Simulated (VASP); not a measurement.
# HfRu (Pm-3m) in VASP: further runs, part 2 of 2

VASP 6.6.1.

### 3 Single point, PBEsol

This run uses another cell than the first one, of 17.57 Å³/atom, 1.020 times its volume.

Contents of INCAR:

```
SYSTEM = HfRu
  PREC = Accurate
  ENCUT = 520
  EDIFF = 1E-7
  ISMEAR = 0
  SIGMA = 0.1
  LREAL = .FALSE.
  LASPH = .TRUE.
  NELM = 100
  ALGO = Normal
  ISIF = 2
  LWAVE = .FALSE.
  LCHARG = .FALSE.
  GGA = PS
  NBANDS = 19
```

Contents of KPOINTS:

```
Automatic mesh
0
G
  9 9 9
  0 0 0
```

Contents of POSCAR:

```
HfRu
1.0
    3.2755443526      0.0000000000      0.0000000000
    0.0000000000      3.2755443526      0.0000000000
    0.0000000000      0.0000000000      3.2755443526
Hf Ru
1 1
Direct
    0.0000000000      0.0000000000      0.0000000000
    0.5000000000      0.5000000000      0.5000000000
```

Potentials or basis: VASP PAW PBE potentials, release 64 (Hf_pv, Ru_pv).

Command:

```sh
$ cat potpaw_PBE.64/Hf_pv/POTCAR potpaw_PBE.64/Ru_pv/POTCAR > POTCAR
$ mpirun -np 1 vasp_std > vasp.out
```

OUTCAR:

```text
SYSTEM = HfRu
   PREC = Accurate
   ENCUT = 520
   EDIFF = 1E-7
   ISMEAR = 0
   LREAL = .FALSE.
   LASPH = .TRUE.
   NELM = 100
   ISIF = 2
   GGA = PS

 ion  position               nearest neighbor table
   1  0.000  0.000  0.000-   2 2.84   2 2.84   2 2.84   2 2.84   2 2.84   2 2.84   2 2.84   2 2.84

   2  0.500  0.500  0.500-   1 2.84   1 2.84   1 2.84   1 2.84   1 2.84   1 2.84   1 2.84   1 2.84

  LATTYP: Found a simple cubic cell.
 ALAT       =     3.2755443526

  Lattice vectors:

 A1 = (   3.2755443526,   0.0000000000,   0.0000000000)
 A2 = (   0.0000000000,   3.2755443526,   0.0000000000)
 A3 = (   0.0000000000,   0.0000000000,   3.2755443526)

Analysis of symmetry for initial positions (statically):
=====================================================================
 Subroutine PRICEL returns:
 Original cell was already a primitive cell.

 Routine SETGRP: Setting up the symmetry group for a
 simple cubic supercell.

 Subroutine GETGRP returns: Found 48 space group operations
 (whereof 48 operations were pure point group operations)
 out of a pool of 48 trial point group operations.

The static configuration has the point symmetry O_h .

Analysis of symmetry for dynamics (positions and initial velocities):
=====================================================================
 Subroutine PRICEL returns:
 Original cell was already a primitive cell.

 Routine SETGRP: Setting up the symmetry group for a
 simple cubic supercell.

 Subroutine GETGRP returns: Found 48 space group operations
 (whereof 48 operations were pure point group operations)
 out of a pool of 48 trial point group operations.

The dynamic configuration has the point symmetry O_h .

 Subroutine INISYM returns: Found 48 space group operations
 (whereof 48 operations are pure point group operations),
 and found     1 'primitive' translations

----------------------------------------------------------------------------------------
[... 105 lines left out ...]
   NUPDOWN=      -1.0000    fix difference up-down
   EMIN   =  10.00;   EMAX   =-10.00  energy-range for DOS
   EFERMI =   0.00;   METHOD = LEGACY
   ISMEAR =     0;   SIGMA  =   0.10  broadening in eV -4-tet -1-fermi 0-gaus
   EFERMI_NEDOS =   21; number of points for ismear=-14 and -15
   IALGO  =     38    algorithm
   IMIX   =      4    mixing-type and parameters
     AMIX     =   0.40;   BMIX     =  1.00
     AMIX_MAG =   1.60;   BMIX_MAG =  1.00
  volume/ion in A,a.u.               =      17.57       118.58
  Fermi-wavevector in a.u.,A,eV,Ry     =   1.441656  2.724336 28.277983  2.078373
  Thomas-Fermi vector in A             =   2.560264
   LORBIT       =      0    0 simple, 1 ext, 2 COOP (PROOUT), +10 PAW based schemes
   GGA     = PS    functional components
   LHFCALC =     F    Hartree Fock is set to
   AEXX    =    0.0000 exact exchange contribution
   IVDW    =     0    specifies the selected vdW correction
   LEPSILON=     F    determine dielectric tensor
   LRPA    =     F    only Hartree local field effects (RPA)
 non-spin polarized calculation
 Gauss-broadening in eV      SIGMA  =   0.10
  energy-cutoff  :      520.00
  volume of cell :       35.14
 maximum number of plane-waves:       960
   NGX = 13   NGY = 13   NGZ = 13

 number of electron      24.0000007 magnetization

 Free energy of the ion-electron system (eV)
  ---------------------------------------------------
  ext. energy  EPLUGINS =         0.00000000
  ---------------------------------------------------
  free energy    TOTEN  =       -22.16112601 eV

  energy without entropy =      -22.15839985  energy(sigma->0) =      -22.15976293

 E-fermi :   7.9334     XC(G=0): -12.6421

 val. band max:        7.8452464462   @ k =   0.4444   0.1111   0.0000
 cond. band min:       7.9631924347   @ k =   0.4444   0.4444   0.1111
 fundamental gap:      0.1179459885
 Fermi energy:         7.9334081800

 k-point     1 :       0.0000    0.0000    0.0000
  band No.  band energies     occupation
      1     -34.5563      2.00000
      2     -34.5563      2.00000
      3     -34.5563      2.00000
      4     -22.5968      2.00000
      5     -22.5968      2.00000
      6     -22.5968      2.00000
[... 505 lines left out ...]
      6     -22.5996      2.00000
[... 11 lines left out ...]
     18      14.6279      0.00000
     19      17.8957      0.00000

 [... further k-points ...]
[... 5 lines left out ...]
  --------------------------------------------------------------------------------------
  -------------------------------------------------------------------------------------
  Total       -2.7742240     -2.7742240     -2.7742240      0.0000000      0.0000000      0.0000000
  in kB     -126.4741174   -126.4741174   -126.4741174      0.0000000      0.0000000      0.0000000
  external PRESSURE =    -126.4741174 kB  Pullay stress =       0.0000000 kB

 VOLUME and BASIS-vectors are now :
 -----------------------------------------------------------------------------
  energy-cutoff  :      520.00
  volume of cell :       35.14
      direct lattice vectors                 reciprocal lattice vectors
     3.275544353  0.000000000  0.000000000     0.305292767  0.000000000  0.000000000
     0.000000000  3.275544353  0.000000000     0.000000000  0.305292767  0.000000000
     0.000000000  0.000000000  3.275544353     0.000000000  0.000000000  0.305292767

 POSITION                                       TOTAL-FORCE (eV/Angst)
 -----------------------------------------------------------------------------------
      0.00000      0.00000      0.00000         0.000000      0.000000      0.000000
      1.63777      1.63777      1.63777         0.000000      0.000000      0.000000
 -----------------------------------------------------------------------------------
    total drift:                                0.000000      0.000000     -0.000000

  FREE ENERGIE OF THE ION-ELECTRON SYSTEM (eV)
  ---------------------------------------------------
  free  energy   TOTEN  =       -22.1611260142 eV

  energy  without entropy=      -22.1583998462  energy(sigma->0) =      -22.15976293
```

OSZICAR:

```text
N       E                     dE             d eps       ncg     rms          rms(c)
DAV:   1     0.161260891162E+03    0.16126E+03   -0.14011E+04  1330   0.127E+03
DAV:   2    -0.190291889018E+02   -0.18029E+03   -0.17651E+03  1463   0.356E+02
DAV:   3    -0.231884535292E+02   -0.41593E+01   -0.41270E+01  1588   0.499E+01
DAV:   4    -0.232234354720E+02   -0.34982E-01   -0.34940E-01  1556   0.454E+00
DAV:   5    -0.232239907422E+02   -0.55527E-03   -0.55525E-03  1557   0.524E-01    0.611E+01
DAV:   6    -0.224598697284E+02    0.76412E+00   -0.26948E+00  1458   0.116E+01    0.305E+01
DAV:   7    -0.228959028531E+02   -0.43603E+00   -0.73662E+00  1454   0.119E+01    0.226E+01
DAV:   8    -0.221660994590E+02    0.72980E+00   -0.43828E+00  1410   0.107E+01    0.326E+00
DAV:   9    -0.221614622389E+02    0.46372E-02   -0.69003E-02  1483   0.208E+00    0.232E+00
DAV:  10    -0.221611295261E+02    0.33271E-03   -0.14785E-03  1628   0.216E-01    0.346E-01
DAV:  11    -0.221611305340E+02   -0.10080E-05   -0.10962E-04  1548   0.625E-02    0.152E-01
DAV:  12    -0.221611260296E+02    0.45044E-05   -0.18352E-05  1536   0.241E-02    0.203E-02
DAV:  13    -0.221611260705E+02   -0.40898E-07   -0.11979E-06  1689   0.726E-03    0.296E-03
DAV:  14    -0.221611259480E+02    0.12245E-06   -0.38966E-08   955   0.178E-03    0.539E-03
DAV:  15    -0.221611260142E+02   -0.66204E-07   -0.16545E-08   911   0.111E-03
   1 F= -.22161126E+02 E0= -.22159763E+02  d E =-.272617E-02
```

Run time: 6.7 s. Hardware: 1 thread of Intel Xeon 6975P-C (Granite Rapids), shared host; peak memory 0.15 GiB.

What came out:

```yaml
Free_energy: -22.1611 eV
Pressure: -12.6 GPa
Band_gap_on_the_k_mesh: none (metal or under the smearing width)
```

Caveat: the PAW data sets were made with another functional, which shifts forces and pressure a little. The run has no spin-orbit coupling, so splittings on Hf are missing.

### 4 Single point, PBEsol

This run uses another cell than the first one, of 17.91 Å³/atom, 1.039 times its volume.

Contents of INCAR:

```
SYSTEM = HfRu
  ALGO = Normal
  EDIFF = 1E-6
  ENCUT = 520
  GGA = PS
  ISIF = 2
  ISMEAR = 0
  LASPH = .True.
  LCHARG = .True.
  LELF = .True.
  LREAL = .False.
  LVHAR = .True.
  LWAVE = .False.
  NBANDS = 19
  NELM = 60
  PREC = Accurate
  SIGMA = 0.1
```

Contents of KPOINTS:

```
k-points
0
Gamma
  9 9 9
  0 0 0
```

Contents of POSCAR:

```
HfRu
1.0
    3.2964082549      0.0000000000      0.0000000000
    0.0000000000      3.2964082549      0.0000000000
    0.0000000000      0.0000000000      3.2964082549
Hf Ru
1 1
Direct
    0.0000000000      0.0000000000      0.0000000000
    0.5000000000      0.5000000000      0.5000000000
```

Potentials or basis: VASP PAW PBE potentials, release 64 (Hf_pv, Ru_pv).

Command:

```sh
$ cat potpaw_PBE.64/Hf_pv/POTCAR potpaw_PBE.64/Ru_pv/POTCAR > POTCAR
$ mpirun -np 1 vasp_std > vasp.out
```

OUTCAR:

```text
SYSTEM = HfRu
   EDIFF = 1E-6
   ENCUT = 520
   GGA = PS
   ISIF = 2
   ISMEAR = 0
   LASPH = .True.
   LREAL = .False.
   NELM = 60
   PREC = Accurate

 ion  position               nearest neighbor table
   1  0.000  0.000  0.000-   2 2.85   2 2.85   2 2.85   2 2.85   2 2.85   2 2.85   2 2.85   2 2.85

   2  0.500  0.500  0.500-   1 2.85   1 2.85   1 2.85   1 2.85   1 2.85   1 2.85   1 2.85   1 2.85

  LATTYP: Found a simple cubic cell.
 ALAT       =     3.2964082549

  Lattice vectors:

[... 717 lines left out ...]
------------------------ aborting loop because EDIFF is reached ----------------------------------------

  FORCE on cell =-STRESS in cart. coord.  units (eV):
  Direction    XX          YY          ZZ          XY          YZ          ZX
  --------------------------------------------------------------------------------------
  -------------------------------------------------------------------------------------
  Total       -3.4718678     -3.4718678     -3.4718678     -0.0000000     -0.0000000     -0.0000000
  in kB     -155.2926083   -155.2926083   -155.2926083     -0.0000000     -0.0000000     -0.0000000
  external PRESSURE =    -155.2926083 kB  Pullay stress =       0.0000000 kB

 VOLUME and BASIS-vectors are now :
 -----------------------------------------------------------------------------
  energy-cutoff  :      520.00
  volume of cell :       35.82
      direct lattice vectors                 reciprocal lattice vectors
     3.296408255  0.000000000  0.000000000     0.303360483  0.000000000  0.000000000
     0.000000000  3.296408255  0.000000000     0.000000000  0.303360483  0.000000000
     0.000000000  0.000000000  3.296408255     0.000000000  0.000000000  0.303360483

 POSITION                                       TOTAL-FORCE (eV/Angst)
 -----------------------------------------------------------------------------------
      0.00000      0.00000      0.00000         0.000000      0.000000      0.000000
      1.64820      1.64820      1.64820         0.000000      0.000000      0.000000
 -----------------------------------------------------------------------------------
    total drift:                                0.000000      0.000000      0.000000

  FREE ENERGIE OF THE ION-ELECTRON SYSTEM (eV)
  ---------------------------------------------------
  free  energy   TOTEN  =       -22.1019022727 eV

  energy  without entropy=      -22.0986071648  energy(sigma->0) =      -22.10025472
```

OSZICAR:

```text
N       E                     dE             d eps       ncg     rms          rms(c)
DAV:   1     0.163326725978E+03    0.16333E+03   -0.14171E+04  1330   0.127E+03
DAV:   2    -0.186073144551E+02   -0.18193E+03   -0.17794E+03  1466   0.358E+02
DAV:   3    -0.231514958916E+02   -0.45442E+01   -0.45058E+01  1584   0.509E+01
DAV:   4    -0.231873728281E+02   -0.35877E-01   -0.35865E-01  1571   0.473E+00
DAV:   5    -0.231879059395E+02   -0.53311E-03   -0.53308E-03  1575   0.517E-01    0.595E+01
DAV:   6    -0.224019286706E+02    0.78598E+00   -0.26351E+00  1454   0.114E+01    0.298E+01
DAV:   7    -0.228414391367E+02   -0.43951E+00   -0.73707E+00  1451   0.117E+01    0.223E+01
DAV:   8    -0.221071271142E+02    0.73431E+00   -0.44349E+00  1413   0.106E+01    0.333E+00
DAV:   9    -0.221023473077E+02    0.47798E-02   -0.69946E-02  1468   0.209E+00    0.231E+00
DAV:  10    -0.221019038797E+02    0.44343E-03   -0.19310E-03  1617   0.228E-01    0.320E-01
DAV:  11    -0.221019074706E+02   -0.35909E-05   -0.12245E-04  1556   0.656E-02    0.103E-01
DAV:  12    -0.221019022228E+02    0.52478E-05   -0.21858E-05  1551   0.228E-02    0.180E-02
DAV:  13    -0.221019022727E+02   -0.49942E-07   -0.12726E-06  1118   0.759E-03
   1 F= -.22101902E+02 E0= -.22100255E+02  d E =-.329511E-02
```

stdout:

```text
POSCAR found type information on POSCAR HfRu
 POSCAR found :  2 types and       2 ions
 scaLAPACK will be used
 -----------------------------------------------------------------------------
|                                                                             |
|                                                                             |
|     You enforced a specific xc type in the INCAR file but a different       |
|     I HOPE YOU KNOW WHAT YOU ARE DOING!                                     |
|                                                                             |
 -----------------------------------------------------------------------------

 LDA part: xc-table for (Slater+PW92), standard interpolation
 POSCAR, INCAR and KPOINTS ok, starting setup
 FFT: planning ... GRIDC
 FFT: planning ... GRID_SOFT
 FFT: planning ... GRID
 WAVECAR not read
 entering main loop
```

Run time: 11 s. Hardware: 1 thread of Intel Xeon 6975P-C (Granite Rapids), shared host; peak memory 0.17 GiB.

Results:

```yaml
Free_energy: -22.1019 eV
Pressure: -15.5 GPa
Band_gap_on_the_k_mesh: none (metal or under the smearing width)
```

Caveat: so large a pressure means that the cell lies far from this level's equilibrium, or that cutoff or potentials fall short; the potentials were made for another functional, which shifts forces and pressure.

### 5 Summary

| cell | gap on the mesh (eV) | pressure (GPa) |
| --- | --- | --- |
| Pm-3m, 17.23 Å³/atom | none | -9.4 |
| Pm-3m, 17.57 Å³/atom | none | -12.6 |
| Pm-3m, 17.91 Å³/atom | none | -15.5 |

Alike in all rows: task single point; level PBEsol; potentials or basis VASP PAW PBE potentials, release 64 (Hf_pv, Ru_pv); no spin polarisation; k mesh 9 × 9 × 9; cutoff (eV) 520; smearing gaussian 0.1 eV.

Every run on the cell as given and a fine mesh finds a metal.

Caveats: the PAW data sets were made with another functional, which shifts forces and pressure a little (some runs); so large a pressure means that the cell lies far from this level's equilibrium, or that cutoff or potentials fall short (some runs); the potentials were made for another functional, which shifts forces and pressure (some runs).

Total energies depend on the potentials used, so only differences within one code and one set of settings carry meaning.
